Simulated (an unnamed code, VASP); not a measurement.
# MoSe2 in two plane-wave programs

Wanted: the spread between two codes on one cell, functional and k mesh. The cell is taken from a series of VASP runs on this material, whose earlier steps may have relaxed, scaled or displaced it; both programs get it as it stands.

Method: plane waves, with VASP 6.6.1 beside it; relaxation of cell and atoms at PBE with D3(BJ) and zone-centre phonons at PBE with D3(BJ), in the unnamed code.

### 1. Set-up

The structure is hexagonal, space group P6_3/mmc (No. 194). The conventional cell has a = 3.275 Å, b = 3.275 Å, c = 12.697 Å, α = 90.00°, β = 90.00°, γ = 120.00°. Mo has 6 Se at 2.53 Å nearest. Nearest to Se lie 3 Mo at 2.53 Å. Farther neighbours and most contacts between anions are not listed.

### 2. VASP: relaxation of cell and atoms, PBE with D3(BJ)

The relaxed volume is the usual yardstick between codes: its relative difference is about their pressure difference at one cell divided by the bulk modulus.

Lines of VASP's logs that name or quote its potential files are left out.

Input file INCAR:

```
SYSTEM = MoSe2
PREC = Accurate
ENCUT = 400
EDIFF = 1E-06
NELM = 100
ISMEAR = 0
SIGMA = 0.05
LREAL = .FALSE.
ALGO = Normal
GGA = PE
IVDW = 12
NBANDS = 32
LASPH = .TRUE.
LORBIT = 11
LWAVE = .FALSE.
LCHARG = .FALSE.
KPAR = 4
IBRION = 2
NSW = 60
ISIF = 3
EDIFFG = -0.01
```

Input file POSCAR:

```
MoSe2
1.0
    3.2752663999      0.0000000000      0.0000000000
   -1.6376332000      2.8364639065      0.0000000000
    0.0000000000      0.0000000000     12.6966344002
Mo Se
2 4
Direct
    0.3333333333      0.6666666667      0.2500000000
    0.6666666667      0.3333333333      0.7500000000
    0.3333333333      0.6666666667      0.6180149227
    0.6666666667      0.3333333333      0.1180149227
    0.3333333333      0.6666666667      0.8819850773
    0.6666666667      0.3333333333      0.3819850773
```

Input file KPOINTS:

```
Automatic mesh
0
Gamma
8 8 2
0 0 0
```

PAW data sets: Mo_sv and Se (PBE family, release 64).

Started as:

```sh
> mpirun -np 4 vasp_std
```

Numbers of over 12 decimals in the logs are rounded to 6 here.

The log of the run:

```text
[banner, memory and clock lines left out]
running    4 mpi-ranks, on    1 nodes
 distrk:  each k-point on    1 cores,    4 groups
 distr:  one band on    1 cores,    1 groups

 POSCAR found type information on POSCAR MoSe
 POSCAR found :  2 types and       6 ions
 LDA part: xc-table for (Slater+PW92), standard interpolation
 POSCAR, INCAR and KPOINTS ok, starting setup
 FFT: planning ... GRIDC
 FFT: planning ... GRID_SOFT
 FFT: planning ... GRID
 WAVECAR not read
 entering main loop
       N       E                     dE             d eps       ncg     rms          rms(c)
DAV:   1     0.372775122028E+03    0.37278E+03   -0.25582E+04  1480   0.124E+03
DAV:   2    -0.222252745970E+02   -0.39500E+03   -0.38438E+03  1616   0.339E+02
DAV:   3    -0.413574825210E+02   -0.19132E+02   -0.18962E+02  1616   0.662E+01
DAV:   4    -0.417139816021E+02   -0.35650E+00   -0.35540E+00  1552   0.860E+00
DAV:   5    -0.417208703094E+02   -0.68887E-02   -0.68853E-02  1664   0.105E+00    0.252E+01
DAV:   6    -0.405193769043E+02    0.12015E+01   -0.13865E+01  1376   0.198E+01    0.757E+00
DAV:   7    -0.401648249734E+02    0.35455E+00   -0.90924E+00  1432   0.140E+01    0.669E+00
DAV:   8    -0.397910094984E+02    0.37382E+00   -0.14083E+00  1552   0.622E+00    0.176E+00
DAV:   9    -0.397958733645E+02   -0.48639E-02   -0.12922E-01  1584   0.177E+00    0.102E+00
DAV:  10    -0.397909570164E+02    0.49163E-02   -0.27769E-02  1592   0.984E-01    0.140E-01
DAV:  11    -0.397912060820E+02   -0.24907E-03   -0.11436E-03  1568   0.172E-01    0.587E-02
DAV:  12    -0.397911869459E+02    0.19136E-04   -0.27074E-04  1632   0.949E-02    0.172E-02
DAV:  13    -0.397912014050E+02   -0.14459E-04   -0.40093E-05  1480   0.329E-02    0.144E-02
DAV:  14    -0.397912017106E+02   -0.30555E-06   -0.93501E-06  1480   0.157E-02
   1 F= -.42677605E+02 E0= -.42677605E+02  d E =-.426776E+02
 curvature:   0.00 expect dE= 0.000E+00 dE for cont linesearch  0.000E+00
 trial: gam= 0.00000 g(F)=  0.164E-04 g(S)=  0.640E-05 ort = 0.000E+00 (trialstep = 0.100E+01)
 search vector abs. value=  0.228E-04
 reached required accuracy - stopping structural energy minimisation
```

OUTCAR, selected parts (step 2):

```text
ion  position               nearest neighbor table
   1  0.333  0.667  0.250-   4 2.53   6 2.53   4 2.53   6 2.53   4 2.53   6 2.53
   2  0.667  0.333  0.750-   3 2.53   5 2.53   3 2.53   5 2.53   3 2.53   5 2.53
   3  0.333  0.667  0.618-   2 2.53   2 2.53   2 2.53
   4  0.667  0.333  0.118-   1 2.53   1 2.53   1 2.53
   5  0.333  0.667  0.882-   2 2.53   2 2.53   2 2.53
   6  0.667  0.333  0.382-   1 2.53   1 2.53   1 2.53

  LATTYP: Found a hexagonal cell.
 ALAT       =     3.2752663999
 C/A-ratio  =     3.8765196018

 Subroutine GETGRP returns: Found 24 space group operations
 (whereof 12 operations were pure point group operations)

The static configuration has the point symmetry D_3d.
 The point group associated with its full space group is D_6h.

 Found     20 irreducible k-points:

   k-points           NKPTS =     20   k-points in BZ     NKDIM =     20   number of bands    NBANDS=     32

   dimension x,y,z NGX =    24 NGY =   24 NGZ =   84
   dimension x,y,z NGXF=    48 NGYF=   48 NGZF=  168

   ENCUT  =  400.0 eV  29.40 Ry    5.42 a.u.   5.34  5.34 20.70*2*pi/ulx,y,z

   NELECT =      52.0000    total number of electrons

 k-points in reciprocal lattice and weights: Automatic mesh
   0.00000000  0.00000000  0.00000000       0.008
   0.12500000 -0.00000000  0.00000000       0.047
   0.25000000 -0.00000000  0.00000000       0.047
   0.37500000  0.00000000  0.00000000       0.047
   0.50000000 -0.00000000  0.00000000       0.023
   0.12500000  0.12500000  0.00000000       0.047
   0.25000000  0.12500000  0.00000000       0.094
   0.37500000  0.12500000  0.00000000       0.094
   0.25000000  0.25000000  0.00000000       0.047
[...]
0.25000000  0.25000000  0.50000000       0.047
   0.37500000  0.25000000  0.50000000       0.047

 average (electrostatic) potential at core
       1 -75.1677       2 -75.1677       3 -51.7604       4 -51.7604       5 -51.7604
       6 -51.7604

 E-fermi :   6.9981

 k-point     1 :       0.0000    0.0000    0.0000
  band No.  band energies     occupation
    ...
     22       5.2984      2.00000
     23       5.2984      2.00000
     24       5.5702      2.00000
     25       6.1187      2.00000
     26       6.7815      2.00000
     27       9.2388      0.00000
     28       9.2388      0.00000
     29       9.3307      0.00000
     30       9.3307      0.00000
     31       9.3762      0.00000
    ...

 k-point     2 :       0.1250   -0.0000    0.0000
  band No.  band energies     occupation
    ...
     22       4.9694      2.00000
     23       5.2284      2.00000
     24       5.6183      2.00000
     25       6.1884      2.00000
     26       6.3779      2.00000
     27       8.7161      0.00000
     28       8.8327      0.00000
     29       9.0080      0.00000
     30       9.0355      0.00000
     31       9.0358      0.00000
    ...

 k-point     3 :       0.2500   -0.0000    0.0000
  band No.  band energies     occupation
    ...
     22       4.9667      2.00000
     23       5.0735      2.00000
     24       5.4226      2.00000
     25       5.4536      2.00000
     26       5.5696      2.00000
     27       7.9056      0.00000
     28       8.4900      0.00000
     29       8.7362      0.00000
     30       8.8083      0.00000
     31       8.8115      0.00000
    ...

 Edisp (eV)   -2.88640

  Total       0.01990     0.01990     0.00174    -0.00000    -0.00000     0.00000
  in kB       0.27037     0.27037     0.02366    -0.00000    -0.00000     0.00000
  external pressure =        0.19 kB  Pullay stress =        0.00 kB

  energy-cutoff  :      400.00
  volume of cell :      117.95
      direct lattice vectors                 reciprocal lattice vectors
     3.275266400  0.000000000  0.000000000     0.305318676  0.176275820  0.000000000
    -1.637633200  2.836463907  0.000000000     0.000000000  0.352551639  0.000000000
     0.000000000  0.000000000 12.696634400     0.000000000  0.000000000  0.078761030

 POSITION                                       TOTAL-FORCE (eV/Angst)
 -----------------------------------------------------------------------------------
     -0.00000      1.89098      3.17416        -0.000000      0.000000      0.000000
      1.63763      0.94549      9.52248         0.000000     -0.000000      0.000000
     -0.00000      1.89098      7.84671         0.000000      0.000000     -0.009221
      1.63763      0.94549      1.49839        -0.000000      0.000000     -0.009221
     -0.00000      1.89098     11.19824         0.000000     -0.000000      0.009221
      1.63763      0.94549      4.84992         0.000000     -0.000000      0.009221
 -----------------------------------------------------------------------------------
    total drift:                               -0.000000      0.000000     -0.000000

  FREE ENERGIE OF THE ION-ELECTRON SYSTEM (eV)
  ---------------------------------------------------
  free  energy   TOTEN  =       -42.6776048730 eV

  energy  without entropy=      -42.6776048730  energy(sigma->0) =      -42.67760487

 reached required accuracy - stopping structural energy minimisation

 total charge
# of ion       s       p       d       tot
------------------------------------------
    1        2.275   6.188   3.957  12.420
    2        2.275   6.188   3.957  12.420
    3        1.481   2.330   0.066   3.877
    4        1.481   2.330   0.066   3.877
    5        1.481   2.330   0.066   3.877
    6        1.481   2.330   0.066   3.877
--------------------------------------------------
tot         10.473  21.697   8.178  40.349

[... 3 further parts left out ...]
```

CONTCAR:

```
MoSe2
   1.00000000000000
     3.2752663999000000    0.0000000000000000    0.0000000000000000
    -1.6376332000000000    2.8364639065000001    0.0000000000000000
     0.0000000000000000    0.0000000000000000   12.6966344002000007
  Mo              Se
     2     4
Direct
     0.3333333332999970    0.6666666667000030    0.2500000000000000
     0.6666666667000030    0.3333333332999970    0.7500000000000000
     0.3333333332999970    0.6666666667000030    0.6180149226999987
     0.6666666667000030    0.3333333332999970    0.1180149226999987
     0.3333333332999970    0.6666666667000030    0.8819850773000013
     0.6666666667000030    0.3333333332999970    0.3819850773000013
```

This run has no spin polarisation, so a moment on Mo, if there is one, isn't seen.

### 3. The unnamed code: relaxation of cell and atoms, PBE with D3(BJ)

The unnamed code runs on its default PAW (the set named soft_2) files.

The same cell, functional, mesh and smearing now go to the unnamed code, which takes its cutoff from its data sets.

Input file input.yaml:

```yaml
crystal:
  lattice:
    - [3.2752663999, 0.0, 0.0]
    - [-1.6376332, 2.8364639065, 0.0]
    - [0.0, 0.0, 12.6966344002]
  atoms:
    - { symbol: Mo, position: [0.3333333333, 0.6666666667, 0.25] }
    - { symbol: Mo, position: [0.6666666667, 0.3333333333, 0.75] }
    - { symbol: Se, position: [0.3333333333, 0.6666666667, 0.6180149227] }
    - { symbol: Se, position: [0.6666666667, 0.3333333333, 0.1180149227] }
    - { symbol: Se, position: [0.3333333333, 0.6666666667, 0.8819850773] }
    - { symbol: Se, position: [0.6666666667, 0.3333333333, 0.3819850773] }
hamiltonian:
  xc: pbe
  pseudopotentials: { kind: paw }
  dispersion: d3bj
kpoints:
  mp_grid: { grid: [8, 8, 2] }
scf:
  occupations: { method: gaussian, width: 0.05 }
relax:
  f_tol: 0.01
  max_steps: 60
  cell: { stress_tol: 0.05 }
output:
  forces: true
  stress: true
```

Started as:

```sh
> dft run input.yaml --threads 4 --pin off --max-ram 9216MiB --backend cpu --events-out ev --progress --plain --runs-dir out
```

The log of the run:

```text
Engine: dft, aarch64-unknown-linux-gnu
Pseudopotentials: kind: paw
Pseudopotential: Mo, paw, valence charge 14, recommended cutoff 420 eV (normal), Mo.paw
Pseudopotential: Se, paw, valence charge 16, recommended cutoff 420 eV (normal), Se.paw
Functional definition: PBE
  parameter kappa = 0.804
  parameter beta = 0.066725
  exchange = pbe_x(kappa = kappa, mu = beta*pi^2/3)
  correlation = pbe_c(beta = beta)
Crystal: 6 atoms, lattice volume = 117.954 Å³
Basis set: ecut = 420 eV, 2347 PW (Γ), exchange–correlation on 48×48×180 points (8 copies of the dense FFT grid, shifted against one another)
Bands: 56, of which v1, the nominal top of the filled ones, is band 46 counted from 1 (45 counted from 0)
Symmetry: 24 space group operations
Space group: P63/mmc (ITA 194), of the structure as read, at distance tolerance 4.9e-5 Å
k-points: 20 of 128
Non-local potential: Mo, projectors of the file, l = 0: 3, l = 1: 2, l = 2: 2, l = 3: 1
Non-local potential: Se, projectors of the file, l = 0: 2, l = 1: 2, l = 2: 3, l = 3: 1
PAW form: soft (Blöchl's): semilocal exchange-correlation on the pseudo side does not see the compensation charge
PAW one-centre angular grid: Mo, 590 points (default); XC on 64 Gauss nodes
PAW one-centre angular grid: Se, 590 points (default); XC on 64 Gauss nodes
Initial density: superposition of atomic densities (neutral atoms: chi_scale 0, normalization atom), corrected by the library's trained network
Initial wavefunctions: pseudopotential atomic-orbital guess
Functional: x = pbe(κ = 0.804, μ = 0.219515), c = pbe(β = 0.066725)
SCF iter   1: F=—  HF=-31795.160642 eV  |F-HF|=—  |Δ(HF+E_count)|=         —  Δρ=5.16e-3  dr2=1.86e-2  ethr=1.77e-3  ⟨swp⟩=6.2  Hψ=3920  notcnv=0
preconditioner: auto → Resta (q_TF=auto, 2.618 Å⁻¹)  ε∞=6.6  [insulator: Δε(μ)=0.833 eV  Ē_g=8.654 eV  σ=0.050 eV  W_gap=1.00  n_scr=40 (ndim 8)  ℏωp=20.5 eV  f_vac=0.028  D(μ)=0.00/eV (n_scr^D=0)  ε∞_Penn≈6.6]
SCF iter   2: F=—  HF=-31795.168953 eV  |F-HF|=—  |Δ(HF+E_count)|=   8.31e-3  Δρ=2.93e-3  dr2=3.86e-3  ethr=2.02e-5  ⟨swp⟩=2.0  Hψ=1732  notcnv=0  defer=6
SCF iter   3: F=—  HF=-31795.171557 eV  |F-HF|=—  |Δ(HF+E_count)|=   2.60e-3  Δρ=1.59e-3  dr2=1.23e-3  ethr=4.20e-6  ⟨swp⟩=2.2  Hψ=1406  notcnv=0  defer=6
SCF iter   4: F=—  HF=-31795.172759 eV  |F-HF|=—  |Δ(HF+E_count)|=   1.20e-3  Δρ=1.15e-4  dr2=8.98e-6  ethr=1.34e-6  ⟨swp⟩=2.0  Hψ=1408  notcnv=0  defer=6
SCF iter   5: F=—  HF=-31795.172777 eV  |F-HF|=—  |Δ(HF+E_count)|=   1.79e-5  Δρ=5.34e-5  dr2=2.38e-6  ethr=9.76e-9  ⟨swp⟩=2.0  Hψ=1961  notcnv=0  defer=6
SCF iter   6: F=—  HF=-31795.172779 eV  |F-HF|=—  |Δ(HF+E_count)|=   2.15e-6  Δρ=1.33e-5  dr2=2.51e-7  ethr=2.59e-9  ⟨swp⟩=2.0  Hψ=1938  notcnv=0  defer=6
SCF iter   7: F=-31795.172780 eV  HF=-31795.172780 eV  |F-HF|=2.88e-8  |Δ(HF+E_count)|=   1.27e-7  Δρ=4.76e-6  dr2=3.15e-8  ethr=1.09e-10  ⟨swp⟩=4.0  Hψ=3703  notcnv=0
SCF 1 converged in 7 iterations: F = -31795.172780 eV  dr2 = 3.15e-8
  greatest PAW one-centre occupation: 1.000 electrons in one spin orbital (limit 2), on the Se atom at site 5 (counted from 0), in its partial waves of l = 2
relax step   1: F+E_penalty+E_count = -31795.17277957 eV  Δ(F+E_penalty+E_count) = +0.000e0 eV  max|allowed force component| = 2.955e-2 eV/Å  Δτ_max = 0.0000 Å  P = +0.040 GPa  Ω = 117.954 Å³  (7 SCF iters, dr2 threshold 1.00e-7 eV, accepted)
[...]
relax step   2: F+E_penalty+E_count = -31795.17055191 eV  Δ(F+E_penalty+E_count) = +2.228e-3 eV  max|allowed force component| = 8.820e-2 eV/Å  Δτ_max = 0.0196 Å  P = -0.083 GPa  Ω = 119.438 Å³  energy of the carried Pulay correction = -2.074e-4 eV  (7 SCF iters, dr2 threshold 5.46e-8 eV, rejected (line search))
[...]
relax step   3: F+E_penalty+E_count = -31795.17308215 eV  Δ(F+E_penalty+E_count) = -3.026e-4 eV  max|allowed force component| = 1.709e-3 eV/Å  Δτ_max = 0.0063 Å  P = +0.005 GPa  Ω = 118.406 Å³  energy of the carried Pulay correction = -6.345e-5 eV  (10 SCF iters, accepted)
[...]
relax step   4: F+E_penalty+E_count = -31795.17313648 eV  Δ(F+E_penalty+E_count) = -5.433e-5 eV  max|allowed force component| = 1.710e-3 eV/Å  Δτ_max = 0.0000 Å  P = +0.005 GPa  Ω = 118.406 Å³  stress off target by 2.22e-2 GPa  SCF on the basis re-selected at this cell (its energy is not comparable with the rows above)  (5 SCF iters)
basis re-selected at this cell: Δ(F+E_penalty+E_count) = -5.433e-5 eV, ΔP = -0.000 GPa vs the last step (what re-selecting the basis moved, of the pressure what is left beyond the Pulay correction that the steps carried, after the strain that the cell walked since its last selection, with what the two solves' SCF thresholds leave and, on support functions, any second-order correction that the steps lacked; it is no m [...]
SCF converged after 5 iterations
Free energy (F): -31795.173136 eV
Harris-Foulkes:  -31795.173136 eV  (|F-HF|=1.46e-11)
Internal energy: -31795.173136 eV  (E = F + TS)
E sigma→0 (E₀):  -31795.173136 eV
Fermi energy:    13.268165 eV
--- Per-component energies (eV) ---
  E_band       = -1592.589675
  E_kinetic    = 1360.828880
  E_local      = -11455.240575  (includes V_loc(G=0)·N_el)
  E_nonlocal   = -2095.729604
  E_hartree    = 5432.602986
  E_xc         = -786.644898
  E_vxc        = -854.665144  (∫ρ·V_xc dr)
  E_paw        = -14048.310148  (= ΣΔE_a)
  E_vpaw       = 587.013044  (= ΣTr[D̂ρ^β])
  E_aug_tail   = -0.002280  (compensation charges beyond the density's cutoff)
  E_ewald      = -10199.801627
  E_disp       = -2.875871  (pairwise vdW)
  E_smearing   = -0.000000  (= −TS)
  E_closure    = -0.000000  (closes the sum)
  Σ components = -31795.173136   (vs F -31795.173136, Δ=0.00e0)
--- Forces (eV/Å), atoms counted from 1 ---
  atom   1  Mo    -0.00000000    -0.00000000     0.00000000
  atom   2  Mo     0.00000000     0.00000000    -0.00000000
  atom   3  Se    -0.00000000    -0.00000000    -0.00171016
  atom   4  Se     0.00000000     0.00000000    -0.00171016
  atom   5  Se    -0.00000000     0.00000000     0.00171016
  atom   6  Se     0.00000000     0.00000000     0.00171016
  max |Σ_I F_I| component: 1.73e-18 eV/Å
--- Stress (GPa, compression-positive) ---
       -0.004333       0.000000      -0.000000
        0.000000      -0.004333       0.000000
       -0.000000       0.000000       0.022182
  P = ⅓ Tr σ = 0.0045 GPa (0.045 kbar)
--- Relaxed structure (3 steps of the walk, 2 accepted, 1 SCFs on fresh bases) ---
  F+E_penalty+E_count = -31795.17313648 eV   max|allowed force component| = 1.710e-3 eV/Å   (the final SCF, on the basis selected at the relaxed cell)
  cell:  # Å, volume = 118.4060 Å³
    - [3.277295, 2.888537455358426e-11, 0.0]
    - [-1.638647, 2.838221, 0.0]
    - [0.0, 0.0, 12.729523]
  atoms:
    - { symbol: Mo, position: [0.333333, 0.666667, 0.25] }
    - { symbol: Mo, position: [0.666667, 0.333333, 0.750000] }
    - { symbol: Se, position: [0.333333, 0.666667, 0.618509] }
    - { symbol: Se, position: [0.666667, 0.333333, 0.118509] }
    - { symbol: Se, position: [0.333333, 0.666667, 0.881491] }
    - { symbol: Se, position: [0.666667, 0.333333, 0.381491] }
```

It took 7.8 s on 4 threads of Arm Neoverse V1, shared host; peak memory 0.53 GiB; 29 s of CPU time.

### 4. Side by side

Known differences besides the potentials themselves: both relaxations stop at a tolerance, which leaves soft axes loose, and VASP keeps its plane-wave basis; the data sets hold 92 valence electrons in the unnamed code (default PAW (the set named soft_2) files) and 52 in VASP; the cutoff is 420 eV in the unnamed code and 400 eV in VASP; the unnamed code adds a Pulay correction to the stress that steers its cell, VASP none. Total energies have different zeros and are not compared.

Compared:

| quantity | unnamed code | VASP | difference |
| --- | --- | --- | --- |
| volume (Å³) | 118.41 | 117.95 | +0.38 % |
| edge a after relaxation, in the typed setting (Å) | 3.277 | 3.275 | +0.06 % |
| edge c after relaxation, in the typed setting (Å) | 12.729 | 12.697 | +0.26 % |

The walks stopped with 0.00 GPa left in the unnamed code and 0.02 GPa in VASP; each walk ends within a tolerance, so the volume difference is uncertain by about these residues over the bulk modulus, most in soft cells.

(Continued in part 2 of 2.)

[Lines on the potential files, build, host, timing and source positions are cut from VASP's logs without a mark.]

[Logs are printed without paths, hosts, clocks, repeated set-up lines and the standing remarks that a program may print on its own settings, such as how far it seeks lower states.]

[Hosts, paths, dates, database ids (printed as entryN), source tags and the programs' standing remarks are cut or masked in the printed files.]
